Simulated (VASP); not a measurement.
# AlInSbAs (Pmm2) in VASP: single point with PBE

Aim: the single point of AlInSbAs with PBE.

Everything below comes from runs of VASP 6.6.1. Logs are shortened: lines on timing, memory, paths and dates and some standing lists are left out, and cuts for length are marked.

### 1 The cell of the first run

The structure is orthorhombic, space group Pmm2 (No. 25). The conventional cell has a = 4.346 Å, b = 4.392 Å, c = 6.204 Å, α = 90.00°, β = 90.00°, γ = 90.00°. Within 3.4 Å of Al (site symmetry mm2) lie 2 As at 2.55 Å and 2 Sb at 2.68 Å. Within 3.6 Å of In (site symmetry mm2) lie 2 As at 2.69 Å and 2 Sb at 2.82 Å. Within 3.4 Å of As (site symmetry mm2) lie 2 Al at 2.55 Å and 2 In at 2.69 Å. Sb (site symmetry mm2) has 2 Al at 2.68 Å and 2 In at 2.82 Å within 3.5 Å.

### 2 Single point, PBE

INCAR reads:

```
ALGO     = Normal         # electronic algorithm
EDIFF    = 1E-6           # SCF threshold, eV
ENCUT    = 520            # plane-wave cutoff, eV
GGA      = PE             # functional
ISIF     = 2              # what is computed and relaxed
ISMEAR   = 0              # smearing method
LASPH    = T              # aspherical terms in the spheres
LCHARG   = T              # write CHGCAR
LELF     = T              # ELF
LREAL    = F              # projectors in reciprocal space
LVHAR    = T            
LWAVE    = F              # write WAVECAR
NBANDS   = 36             # bands
NELM     = 100            # most SCF steps
PREC     = Accurate       # precision mode
SIGMA    = 0.01           # smearing width, eV
```

KPOINTS reads:

```
k-points
0
Gamma
  6 6 6
```

POSCAR reads:

```
AlInSbAs
1.0
    4.3923018065     -4.3458238669      0.0000000000
    4.3923018065      4.3458238669      0.0000000000
    0.0000000000      0.0000000000      6.2039366436
Al In As Sb
2 2 2 2
Direct
    0.0000000000      0.0000000000      0.0169635465
    0.5000000000      0.5000000000      0.0169635465
    0.0000000000      0.5000000000      0.4818599640
    0.5000000000      0.0000000000      0.4818599640
    0.2500000000      0.7500000000      0.2307922570
    0.7500000000      0.2500000000      0.2307922570
    0.2500000000      0.2500000000      0.7703842326
    0.7500000000      0.7500000000      0.7703842326
```

Potentials or basis: VASP PAW PBE potentials, release 64 (Al, In_d, As, Sb).

Launch:

```sh
$ cat potpaw_PBE.64/Al/POTCAR potpaw_PBE.64/In_d/POTCAR potpaw_PBE.64/As/POTCAR potpaw_PBE.64/Sb/POTCAR > POTCAR
$ mpirun -np 1 vasp_std > vasp.out
```

OUTCAR:

```text
EDIFF = 1E-6
   ENCUT = 520
   GGA = PE
   ISIF = 2
   ISMEAR = 0
   LASPH = T
   LREAL = F
   NELM = 100
   PREC = Accurate

 ion  position               nearest neighbor table
   1  0.000  0.000  0.017-   5 2.55   6 2.55   7 2.68   8 2.68
   2  0.500  0.500  0.017-   5 2.55   6 2.55   7 2.68   8 2.68
   3  0.000  0.500  0.482-   5 2.69   6 2.69   7 2.82   8 2.82
   4  0.500  0.000  0.482-   5 2.69   6 2.69   7 2.82   8 2.82
   5  0.250  0.750  0.231-   1 2.55   2 2.55   3 2.69   4 2.69
   6  0.750  0.250  0.231-   1 2.55   2 2.55   3 2.69   4 2.69
   7  0.250  0.250  0.770-   1 2.68   2 2.68   3 2.82   4 2.82
   8  0.750  0.750  0.770-   1 2.68   2 2.68   3 2.82   4 2.82

  LATTYP: Found a base centered orthorhombic cell.
 ALAT       =     8.6916477338
 B/A-ratio  =     1.0106948512
 C/A-ratio  =     0.7137814179

  Lattice vectors:

 A1 = (  -4.3923018065,  -4.3458238669,   0.0000000000)
 A2 = (   4.3923018065,  -4.3458238669,   0.0000000000)
 A3 = (   0.0000000000,   0.0000000000,   6.2039366436)

Analysis of symmetry for initial positions (statically):
=====================================================================
 Subroutine PRICEL returns following result:

  LATTYP: Found a simple orthorhombic cell.
 ALAT       =     4.3458238669
 B/A-ratio  =     1.0106948512
 C/A-ratio  =     1.4275628359

  Lattice vectors:

 A1 = (   0.0000000000,  -4.3458238669,   0.0000000000)
 A2 = (   4.3923018065,   0.0000000000,   0.0000000000)
 A3 = (   0.0000000000,   0.0000000000,   6.2039366436)

   2 primitive cells build up your supercell.

 Routine SETGRP: Setting up the symmetry group for a
 base centered orthorhombic supercell.

 Subroutine GETGRP returns: Found  4 space group operations
 (whereof  4 operations were pure point group operations)
 out of a pool of  8 trial point group operations.

The static configuration has the point symmetry C_2v.

Analysis of symmetry for dynamics (positions and initial velocities):
=====================================================================
 Subroutine PRICEL returns following result:

  LATTYP: Found a simple orthorhombic cell.
 ALAT       =     4.3458238669
 B/A-ratio  =     1.0106948512
 C/A-ratio  =     1.4275628359

  Lattice vectors:

 A1 = (   0.0000000000,  -4.3458238669,   0.0000000000)
 A2 = (   4.3923018065,   0.0000000000,   0.0000000000)
 A3 = (   0.0000000000,   0.0000000000,   6.2039366436)

   2 primitive cells build up your supercell.

 Routine SETGRP: Setting up the symmetry group for a
 base centered orthorhombic supercell.

 Subroutine GETGRP returns: Found  4 space group operations
 (whereof  4 operations were pure point group operations)
 out of a pool of  8 trial point group operations.

The dynamic configuration has the point symmetry C_2v.

 Subroutine INISYM returns: Found  4 space group operations
 (whereof  4 operations are pure point group operations),
 and found     2 'primitive' translations

----------------------------------------------------------------------------------------

                                     Primitive cell

  volume of cell :     118.4218

  direct lattice vectors                    reciprocal lattice vectors
     0.000000000 -4.345823867  0.000000000     0.000000000 -0.230105966  0.000000000
     4.392301806  0.000000000  0.000000000     0.227671058  0.000000000  0.000000000
     0.000000000  0.000000000  6.203936644     0.000000000  0.000000000  0.161187977

  length of vectors
     4.345823867  4.392301806  6.203936644     0.230105966  0.227671058  0.161187977

  position of ions in fractional coordinates (direct lattice)
     0.000000000  0.000000000  0.016963547
     0.500000000  0.500000000  0.481859964
     0.500000000  0.000000000  0.230792257
     0.000000000  0.500000000  0.770384233

  ion indices of the primitive-cell ions
   primitive index   ion index
                 1           1
                 2           3
                 3           5
                 4           7

----------------------------------------------------------------------------------------

 KPOINTS: k-points

Automatic generation of k-mesh.
 Grid dimensions read from file:
 generate k-points for:    6    6    6

 Generating k-lattice:

  Cartesian coordinates                     Fractional coordinates (reciprocal lattice)
     0.018972588 -0.019175497  0.000000000     0.166666667  0.000000000  0.000000000
     0.018972588  0.019175497  0.000000000     0.000000000  0.166666667  0.000000000
     0.000000000  0.000000000  0.026864663     0.000000000  0.000000000  0.166666667

  Length of vectors
     0.026975151  0.026975151  0.026864663

  Shift w.r.t. Gamma in fractional coordinates (k-lattice)
     0.000000000  0.000000000  0.000000000

 Subroutine IBZKPT returns following result:
 ===========================================

 Found     52 irreducible k-points:

 Following reciprocal coordinates:
            Coordinates               Weight
  0.000000  0.000000  0.000000      1.000000
  0.166667  0.000000  0.000000      4.000000
  0.333333  0.000000  0.000000      4.000000
  0.500000  0.000000  0.000000      2.000000
  0.166667  0.166667  0.000000      2.000000
  0.333333  0.166667  0.000000      4.000000
[... 16 lines left out ...]
  0.333333  0.333333  0.166667      4.000000
  0.500000  0.333333  0.166667      8.000000
 [... further k-points ...]
   k-points           NKPTS =     52   k-points in BZ     NKDIM =     52   number of bands    NBANDS=     36
   number of dos      NEDOS =    301   number of ions     NIONS =      8
   total plane-waves  NPLWV = 110592
   dimension x,y,z NGX =    48 NGY =   48 NGZ =   48
   dimension x,y,z NGXF=    96 NGYF=   96 NGZF=   96
   ions per type =               2   2   2   2
   NGX,Y,Z   is equivalent  to a cutoff of  12.91, 12.91, 12.86 a.u.
   NGXF,Y,Z  is equivalent  to a cutoff of  25.83, 25.83, 25.72 a.u.
 SYSTEM =  unknown system
   PREC   = accura    normal or accurate (medium, high low for compatibility)
   ISTART =      0    job   : 0-new  1-cont  2-samecut
   ICHARG =      2    charge: 1-file 2-atom 10-const
   ISPIN  =      1    spin polarized calculation?
   LNONCOLLINEAR =      F non collinear calculations
   LSORBIT =      F    spin-orbit coupling
   LASPH  =      T    aspherical Exc in radial PAW
   ENCUT  =  520.0 eV  38.22 Ry    6.18 a.u.  11.49 11.49 11.54*2*pi/ulx,y,z
   NELM   =    100;   NELMIN=  2; NELMDL= -5     # of ELM steps
   EDIFF  = 0.1E-05   stopping-criterion for ELM
   LREAL  =      F    real-space projection
   EDIFFG = 0.1E-04   stopping-criterion for IOM
   NSW    =      0    number of steps for IOM
   IBRION =     -1    ionic relax: 0-MD 1-quasi-New 2-CG
   NFREE  =      0    steps in history (QN), initial steepest desc. (CG)
   ISIF   =      2    stress and relaxation
   ISYM   =      2    0-nonsym 1-usesym 2-fastsym
   POTIM  = 0.5000    time-step for ionic-motion
   TEBEG  =    0.0;   TEEND  =   0.0 temperature during run
   PSTRESS=    0.0 pullay stress
   NELECT =      52.0000    total number of electrons
   NUPDOWN=      -1.0000    fix difference up-down
   EMIN   =  10.00;   EMAX   =-10.00  energy-range for DOS
   EFERMI =   0.00;   METHOD = LEGACY
   ISMEAR =     0;   SIGMA  =   0.01  broadening in eV -4-tet -1-fermi 0-gaus
   EFERMI_NEDOS =   21; number of points for ismear=-14 and -15
   IALGO  =     38    algorithm
   IMIX   =      4    mixing-type and parameters
     AMIX     =   0.40;   BMIX     =  1.00
     AMIX_MAG =   1.60;   BMIX_MAG =  1.00
  volume/ion in A,a.u.               =      29.61       199.79
  Fermi-wavevector in a.u.,A,eV,Ry     =   0.987617  1.866326 13.270961  0.975388
  Thomas-Fermi vector in A             =   2.119084
   LORBIT       =      0    0 simple, 1 ext, 2 COOP (PROOUT), +10 PAW based schemes
   GGA     = PE    functional components
   LHFCALC =     F    Hartree Fock is set to
   AEXX    =    0.0000 exact exchange contribution
   IVDW    =     0    specifies the selected vdW correction
   LEPSILON=     F    determine dielectric tensor
   LRPA    =     F    only Hartree local field effects (RPA)
 non-spin polarized calculation
 Gauss-broadening in eV      SIGMA  =   0.01
  energy-cutoff  :      520.00
  volume of cell :      236.84
 maximum number of plane-waves:      6408
 NGX is ok and might be reduce to    48
   NGX = 23   NGY = 23   NGZ = 23

 number of electron      51.9999980 magnetization

 Free energy of the ion-electron system (eV)
  ---------------------------------------------------
  ext. energy  EPLUGINS =         0.00000000
  ---------------------------------------------------
  free energy    TOTEN  =       -31.95789186 eV

  energy without entropy =      -31.95789159  energy(sigma->0) =      -31.95789173

 E-fermi :   4.4521     XC(G=0):  -8.6809

 val. band max:        4.4291761910   @ k =   0.0000   0.0000   0.0000
 cond. band min:       4.4749640589   @ k =   0.0000   0.0000   0.0000
 fundamental gap:      0.0457878678
 Fermi energy:         4.4520701195

 k-point     1 :       0.0000    0.0000    0.0000
  band No.  band energies     occupation
      1     -10.1261      2.00000
      2     -10.1064      2.00000
      3     -10.0968      2.00000
      4     -10.0456      2.00000
      5     -10.0335      2.00000
      6     -10.0131      2.00000
[... 28 lines left out ...]
     35       7.7533      0.00000
     36       7.7957      0.00000

 k-point     2 :       0.1667    0.0000    0.0000
  band No.  band energies     occupation
      1     -10.1223      2.00000
      2     -10.1046      2.00000
      3     -10.0944      2.00000
      4     -10.0485      2.00000
      5     -10.0362      2.00000
      6     -10.0175      2.00000
[... 28 lines left out ...]
     35       8.0672      0.00000
     36       8.2174      0.00000
[... 817 lines left out ...]
     35       8.6201      0.00000
     36       9.0383      0.00000

 k-point    24 :       0.5000    0.3333    0.1667
  band No.  band energies     occupation
      1     -10.1125      2.00000
      2     -10.1021      2.00000
      3     -10.0820      2.00000
      4     -10.0672      2.00000
      5     -10.0437      2.00000
      6     -10.0321      2.00000
[... 28 lines left out ...]
     35       9.0095      0.00000
     36       9.0743      0.00000

 [... further k-points ...]

------------------------ aborting loop because EDIFF is reached ----------------------------------------

  FORCE on cell =-STRESS in cart. coord.  units (eV):
  Direction    XX          YY          ZZ          XY          YZ          ZX
  --------------------------------------------------------------------------------------
  -------------------------------------------------------------------------------------
  Total        0.1914703      0.0567494      0.0930185      0.0000000      0.0000000      0.0000000
  in kB        1.2952401      0.3838927      0.6292428      0.0000000      0.0000000      0.0000000
  external PRESSURE =       0.7694585 kB  Pullay stress =       0.0000000 kB

 VOLUME and BASIS-vectors are now :
 -----------------------------------------------------------------------------
  energy-cutoff  :      520.00
  volume of cell :      236.84
      direct lattice vectors                 reciprocal lattice vectors
     4.392301806 -4.345823867  0.000000000     0.113835529 -0.115052983  0.000000000
     4.392301806  4.345823867  0.000000000     0.113835529  0.115052983  0.000000000
     0.000000000  0.000000000  6.203936644     0.000000000  0.000000000  0.161187977

 POSITION                                       TOTAL-FORCE (eV/Angst)
 -----------------------------------------------------------------------------------
      0.00000      0.00000      0.10524        -0.000000      0.000000      0.020707
      4.39230      0.00000      0.10524        -0.000000      0.000000      0.020707
      2.19615      2.17291      2.98943         0.000000      0.000000      0.008701
      2.19615     -2.17291      2.98943        -0.000000      0.000000      0.008701
      4.39230      2.17291      1.43182        -0.000000      0.000000     -0.004378
      4.39230     -2.17291      1.43182         0.000000      0.000000     -0.004378
      2.19615      0.00000      4.77941         0.000000      0.000000     -0.025030
      6.58845      0.00000      4.77941         0.000000      0.000000     -0.025030
 -----------------------------------------------------------------------------------
    total drift:                                0.000000     -0.000000      0.002699

  FREE ENERGIE OF THE ION-ELECTRON SYSTEM (eV)
  ---------------------------------------------------
  free  energy   TOTEN  =       -31.9578918645 eV

  energy  without entropy=      -31.9578915880  energy(sigma->0) =      -31.95789173
```

Wall time 9.9 min (1 thread of Intel Xeon 6975P-C (Granite Rapids), shared host); peak memory 0.62 GiB.

Results:

- Free energy: -31.9579 eV
- Pressure: 0.1 GPa
- Largest force: 0.025 eV/Å
- Band gap on the k mesh: 0.05 eV

Forces in eV/Å, atoms in the order of the input:
```
Al   0.000  0.000  0.021
Al   0.000  0.000  0.021
In   0.000  0.000  0.009
In   0.000  0.000  0.009
As   0.000  0.000 -0.004
As   0.000  0.000 -0.004
Sb   0.000  0.000 -0.025
Sb   0.000  0.000 -0.025
```

Stress tensor (GPa, compression positive):
```
0.13 0.00 0.00
0.00 0.04 0.00
0.00 0.00 0.06
```

Levels at points of the mesh, in eV from the valence-band top:
```csv
k point,band 22,band 23,band 24,band 25,band 26,band 27,band 28,band 29,band 30,band 31
"(0.00, 0.00, 0.00)",-2.17,-2.16,-0.49,-0.21,0.00,0.05,0.96,1.06,1.38,1.46
"(0.50, 0.00, 0.00)",-2.82,-1.54,-1.54,-1.42,-1.42,1.77,1.77,2.36,2.36,3.71
"(0.50, 0.50, 0.00)",-2.72,-1.89,-1.33,-1.08,-0.44,1.63,2.13,2.31,3.09,4.20
"(0.00, 0.00, 0.50)",-2.82,-2.21,-1.81,-1.34,-0.83,1.43,1.82,2.51,3.21,3.62
"(0.50, 0.00, 0.50)",-2.72,-1.34,-1.34,-0.95,-0.95,1.96,1.96,2.51,2.51,4.01
"(0.50, 0.50, 0.50)",-1.15,-1.08,-1.05,-1.03,-0.29,0.22,0.62,1.04,1.33,3.48
```

Caveat: semilocal functionals underestimate gaps, and a narrow one can read as zero; spin-orbit coupling is left out, which moves the levels of the heavy elements.
